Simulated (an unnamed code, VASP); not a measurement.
# Cross-check of Zr6Cd5 between VASP and the unnamed code

Wanted: the spread between two codes on one cell, functional and k mesh.

Main program and level: unnamed code; plane waves, with VASP 6.6.1 beside it; single point at LDA.

### Step 1. Starting point

The cell holds 11 atoms: 5 Cd and 6 Zr. Cell: a = 5.300 Å, b = 7.860 Å, c = 28.040 Å, α = 90.0°, β = 90.0°, γ = 90.0°. It derives from Zr3Cd2. The (0 1 0) slab of Zr3Cd2, cut from the database cell (so at first; earlier steps may have moved the atoms). Vacuum lies along c.

### Step 2. VASP: single point, LDA

A single point gives forces, pressure and levels at one fixed geometry, so differences don't come from the geometry; what else differs is listed under the comparison.

Lines of VASP's logs that name or quote its potential files are left out.

File INCAR:

```
SYSTEM = Zr6Cd5
PREC = Normal
ENCUT = 300
EDIFF = 1E-06
NELM = 120
ISMEAR = 0
SIGMA = 0.1
LREAL = .FALSE.
ALGO = Fast
GGA = CA
NBANDS = 96
LORBIT = 11
LWAVE = .TRUE.
LCHARG = .TRUE.
IDIPOL = 3
LDIPOL = .TRUE.
DIPOL = 0.5 0.5 0.485
LVHAR = .TRUE.
LVACPOTAV = .TRUE.
LELF = .TRUE.
NEDOS = 1500
```

File POSCAR:

```
Zr6Cd5
1.0
    5.3000000000      0.0000000000      0.0000000000
    0.0000000000      7.8600000000      0.0000000000
    0.0000000000      0.0000000000     28.0400000000
Cd Zr
5 6
Direct
    0.5000000000      0.5000000000      0.2674750400
    0.5000000000      0.5000000000      0.3837375200
    0.5000000000      0.5000000000      0.4759716660
    0.5000000000      0.5000000000      0.5693245265
    0.5000000000      0.5000000000      0.6658502630
    0.0000000000      0.5000000000      0.3837375200
    0.5000000000      0.0000000000      0.3837375200
    0.0000000000      0.0000000000      0.3837375200
    0.0000000000      0.5000000000      0.6141573160
    0.5000000000      0.0000000000      0.6022634859
    0.0000000000      0.0000000000      0.6020127520
```

File KPOINTS:

```
Automatic mesh
0
Gamma
4 3 1
0 0 0
```

Potentials, in the order of the species: Cd and Zr_sv (LDA family, release 64).

On the command line:

```bash
> mpirun -np 4 vasp_std
```

Numbers of over 12 decimals in the logs are rounded to 6 here.

The program printed:

```text
[banner, memory and clock lines left out]
running    4 mpi-ranks, on    1 nodes
 distrk:  each k-point on    4 cores,    1 groups
 distr:  one band on    1 cores,    4 groups

 POSCAR found type information on POSCAR CdZr
 POSCAR found :  2 types and      11 ions
 LDA part: xc-table for (Slater(with rela. corr.)+CA(PZ))
 , standard interpolation
 POSCAR, INCAR and KPOINTS ok, starting setup
 FFT: planning ... GRIDC
 FFT: planning ... GRID_SOFT
 FFT: planning ... GRID
 WAVECAR not read
 entering main loop
       N       E                     dE             d eps       ncg     rms          rms(c)
DAV:   1     0.665221305419E+03    0.66522E+03   -0.48614E+04  1576   0.723E+02
DAV:   2     0.331318672687E+02   -0.63209E+03   -0.60925E+03  1336   0.238E+02
DAV:   3    -0.335136058378E+02   -0.66645E+02   -0.63834E+02  1608   0.497E+01
DAV:   4    -0.427471911939E+02   -0.92336E+01   -0.89428E+01  1920   0.147E+01
DAV:   5    -0.437475689267E+02   -0.10004E+01   -0.99793E+00  1680   0.372E+00    0.183E+01
RMM:   6    -0.446258225483E+02   -0.87825E+00   -0.14046E+01  1494   0.725E+00    0.148E+01
RMM:   7    -0.453490060147E+02   -0.72318E+00   -0.62856E+00  1507   0.484E+00    0.129E+01
RMM:   8    -0.650354648024E+02   -0.19686E+02   -0.51575E+00  1611   0.329E+00    0.223E+01
RMM:   9    -0.396670011794E+02    0.25368E+02   -0.17531E+00  1559   0.241E+00    0.505E+00
RMM:  10    -0.392660054729E+02    0.40100E+00   -0.82274E-01  1601   0.167E+00    0.201E+00
RMM:  11    -0.392844156499E+02   -0.18410E-01   -0.25206E-01  1698   0.856E-01    0.202E+00
RMM:  12    -0.392717439170E+02    0.12672E-01   -0.96669E-02  1669   0.589E-01    0.175E+00
RMM:  13    -0.392071893744E+02    0.64555E-01   -0.44724E-02  1715   0.415E-01    0.691E-01
RMM:  14    -0.392018792074E+02    0.53102E-02   -0.25518E-02  1714   0.331E-01    0.290E-01
RMM:  15    -0.392016802860E+02    0.19892E-03   -0.75486E-03  1849   0.154E-01    0.219E-01
WARNING in EDDRMM: call to ZHEGV failed, returncode =   8  4     14
RMM:  16    -0.392013948502E+02    0.28544E-03   -0.24728E-03  1882   0.810E-02    0.643E-02
RMM:  17    -0.392016126651E+02   -0.21781E-03   -0.10071E-03  2014   0.471E-02    0.454E-02
RMM:  18    -0.392018099766E+02   -0.19731E-03   -0.45777E-04  1986   0.317E-02    0.212E-02
RMM:  19    -0.392019567806E+02   -0.14680E-03   -0.23348E-04  1956   0.207E-02    0.156E-02
RMM:  20    -0.392020864619E+02   -0.12968E-03   -0.13154E-04  1841   0.150E-02    0.109E-02
RMM:  21    -0.392022332762E+02   -0.14681E-03   -0.85258E-05  1749   0.122E-02    0.984E-03
RMM:  22    -0.392022904050E+02   -0.57129E-04   -0.46636E-05  1555   0.841E-03    0.616E-03
RMM:  23    -0.392023580029E+02   -0.67598E-04   -0.31316E-05  1542   0.726E-03    0.429E-03
RMM:  24    -0.392023835496E+02   -0.25547E-04   -0.18889E-05  1403   0.516E-03    0.266E-03
RMM:  25    -0.392023970918E+02   -0.13542E-04   -0.11019E-05  1284   0.408E-03    0.166E-03
RMM:  26    -0.392024049465E+02   -0.78547E-05   -0.73885E-06  1149   0.319E-03    0.107E-03
RMM:  27    -0.392024115642E+02   -0.66176E-05   -0.53715E-06  1160   0.270E-03    0.660E-04
RMM:  28    -0.392024134850E+02   -0.19209E-05   -0.36815E-06   892   0.214E-03    0.298E-04
RMM:  29    -0.392024145987E+02   -0.11137E-05   -0.28228E-06   810   0.185E-03    0.195E-04
RMM:  30    -0.392024151891E+02   -0.59041E-06   -0.20601E-06   703   0.161E-03
|                                                                             |
|           W    W    AA    RRRRR   N    N  II  N    N   GGGG   !!!           |
|           W    W   A  A   R    R  NN   N  II  NN   N  G    G  !!!           |
|           W    W  A    A  R    R  N N  N  II  N N  N  G       !!!           |
|           W WW W  AAAAAA  RRRRR   N  N N  II  N  N N  G  GGG   !            |
|           WW  WW  A    A  R   R   N   NN  II  N   NN  G    G                |
|           W    W  A    A  R    R  N    N  II  N    N   GGGG   !!!           |
|                                                                             |
|     Did not find any points to average over, which means that no vacuum     |
|     field-free region was found. Please increase the size of  your cell     |
|     in the dimension of the dipole correction to obtain accurate            |
|     workfunction values.                                                    |
|                                                                             |

   1 F= -.39202415E+02 E0= -.39130205E+02  d E =-.144421E+00
 writing wavefunctions
```

Hardware: 4 MPI ranks of Intel Xeon 6975P-C (Granite Rapids), shared host.

OUTCAR, selected parts (step 2):

```text
ion  position               nearest neighbor table
   1  0.500  0.500  0.267-   2 3.26
   2  0.500  0.500  0.384-   3 2.59   6 2.65   6 2.65   1 3.26
   3  0.500  0.500  0.476-   2 2.59   4 2.62   6 3.70   6 3.70
   4  0.500  0.500  0.569-   3 2.62   5 2.71   9 2.93   9 2.93
   5  0.500  0.500  0.666-   4 2.71   9 3.02   9 3.02
   6  0.000  0.500  0.384-   2 2.65   2 2.65   3 3.70   3 3.70
   7  0.500  0.000  0.384-   8 2.65   8 2.65
   8  0.000  0.000  0.384-   7 2.65   7 2.65
   9  0.000  0.500  0.614-   4 2.93   4 2.93   5 3.02   5 3.02
  10  0.500  0.000  0.602-  11 2.65  11 2.65
  11  0.000  0.000  0.602-  10 2.65  10 2.65

  LATTYP: Found a simple orthorhombic cell.
 ALAT       =     5.3000000000
 B/A-ratio  =     1.4830188679
 C/A-ratio  =     5.2905660377

 Subroutine GETGRP returns: Found  4 space group operations
 (whereof  4 operations were pure point group operations)

The static configuration has the point symmetry C_2v.

 Found      6 irreducible k-points:

   k-points           NKPTS =      6   k-points in BZ     NKDIM =      6   number of bands    NBANDS=     96

   dimension x,y,z NGX =    24 NGY =   36 NGZ =  120
   dimension x,y,z NGXF=    48 NGYF=   72 NGZF=  240

   ENCUT  =  300.0 eV  22.05 Ry    4.70 a.u.   7.49 11.10 39.60*2*pi/ulx,y,z

   NELECT =     132.0000    total number of electrons

 k-points in reciprocal lattice and weights: Automatic mesh
   0.00000000  0.00000000  0.00000000       0.083
   0.25000000  0.00000000  0.00000000       0.167
   0.50000000  0.00000000  0.00000000       0.083
   0.00000000  0.33333333  0.00000000       0.167
   0.25000000  0.33333333  0.00000000       0.333
   0.50000000  0.33333333  0.00000000       0.167

 dipolmoment           0.000000      0.000000      0.019277 electrons x Angstroem

 average (electrostatic) potential at core
       1 -43.9036       2 -44.5952       3 -44.4163       4 -44.4657       5 -44.3316
       6 -86.5607       7 -85.7497       8 -85.6909       9 -86.4695      10 -85.7692
      11 -85.6945

 E-fermi :  -1.8932

 k-point     1 :       0.0000    0.0000    0.0000
  band No.  band energies     occupation
    ...
     65      -2.1662      1.99989
     66      -2.1242      1.99891
     67      -2.0724      1.98871
     68      -1.9745      1.74954
     69      -1.9481      1.56249
     70      -1.7735      0.09063
     71      -1.3764      0.00000
     72      -1.2891      0.00000
     73      -0.9000      0.00000
     74      -0.8950      0.00000
    ...

 k-point     2 :       0.2500    0.0000    0.0000
  band No.  band energies     occupation
    ...
     65      -2.1658      1.99988
     66      -2.0373      1.95843
     67      -2.0009      1.87220
     68      -1.9368      1.46282
     69      -1.9155      1.24807
     70      -1.8289      0.36330
     71      -1.7449      0.03595
     72      -1.5650      0.00000
     73      -1.3993      0.00000
     74      -0.9500      0.00000
    ...

 k-point     3 :       0.5000    0.0000    0.0000
  band No.  band energies     occupation
    ...
     57      -2.7724      2.00000
     58      -2.5687      2.00000
     59      -2.5002      2.00000
     60      -2.2715      2.00000
     61      -1.9781      1.77000
     62      -1.8357      0.41646
     63      -1.8252      0.33600
     64      -1.8154      0.27138
     65      -1.7938      0.15970
     66      -1.6972      0.00556
    ...

  Total      -11.1740762    -29.5840837     -2.7829776      0.0000000      0.0000000      0.0000000
  in kB      -15.3265987    -40.5781534     -3.8171908      0.0000000      0.0000000      0.0000000
  external PRESSURE =     -19.9073143 kB  Pullay stress =       0.0000000 kB

  energy-cutoff  :      300.00
  volume of cell :     1168.09
      direct lattice vectors                 reciprocal lattice vectors
     5.300000000  0.000000000  0.000000000     0.188679245  0.000000000  0.000000000
     0.000000000  7.860000000  0.000000000     0.000000000  0.127226463  0.000000000
     0.000000000  0.000000000 28.040000000     0.000000000  0.000000000  0.035663338

 POSITION                                       TOTAL-FORCE (eV/Angst)
 -----------------------------------------------------------------------------------
      2.65000      3.93000      7.50000         0.000000      0.000000      0.516022
      2.65000      3.93000     10.76000         0.000000      0.000000     -0.856709
      2.65000      3.93000     13.34625         0.000000      0.000000     -0.001760
      2.65000      3.93000     15.96386         0.000000      0.000000     -0.002505
      2.65000      3.93000     18.67044         0.000000      0.000000     -0.016537
      0.00000      3.93000     10.76000         0.000000      0.000000      0.131750
      2.65000      0.00000     10.76000         0.000000      0.000000      0.124150
      0.00000      0.00000     10.76000         0.000000      0.000000      0.131378
      0.00000      3.93000     17.22097         0.000000      0.000000      0.006967
      2.65000      0.00000     16.88747         0.000000      0.000000     -0.001221
      0.00000      0.00000     16.88044         0.000000      0.000000     -0.031535
 -----------------------------------------------------------------------------------
    total drift:                                0.000000     -0.000000     -0.013982

  FREE ENERGIE OF THE ION-ELECTRON SYSTEM (eV)
  ---------------------------------------------------
  free  energy   TOTEN  =       -39.2024151891 eV

  energy  without entropy=      -39.0579939520  energy(sigma->0) =      -39.13020457

 vacuum level on the upper side and lower side of the slab         2.369         2.285

 total charge
# of ion       s       p       d       tot
------------------------------------------
    1        0.726   0.037   9.482  10.245
    2        0.682   0.367   9.405  10.454
    3        0.625   0.195   9.471  10.292
    4        0.642   0.305   9.422  10.369
    5        0.658   0.194   9.453  10.306
    6        2.209   5.908   1.556   9.673
    7        2.180   5.881   1.851   9.912
    8        2.226   5.889   1.779   9.893
    9        2.198   5.908   1.512   9.619
   10        2.181   5.881   1.847   9.910
   11        2.223   5.887   1.787   9.897
--------------------------------------------------
tot         16.552  36.452  57.565 110.569

[... 3 further parts left out ...]
```

The DOS at the Fermi level is high for the number of transition-metal atoms. It is one value on this mesh and may be a narrow spike; if it stands, a magnetic instability is possible, which a run without spin can't show.

[end of part 1 of 2]

[Lines on the potential files, build, host, timing and source positions are cut from VASP's logs without a mark.]

[Logs are printed without paths, hosts, clocks, repeated set-up lines and the standing remarks that a program may print on its own settings, such as how far it seeks lower states.]

[Hosts, paths, dates, database ids (printed as entryN), source tags and the programs' standing remarks are cut or masked in the printed files.]
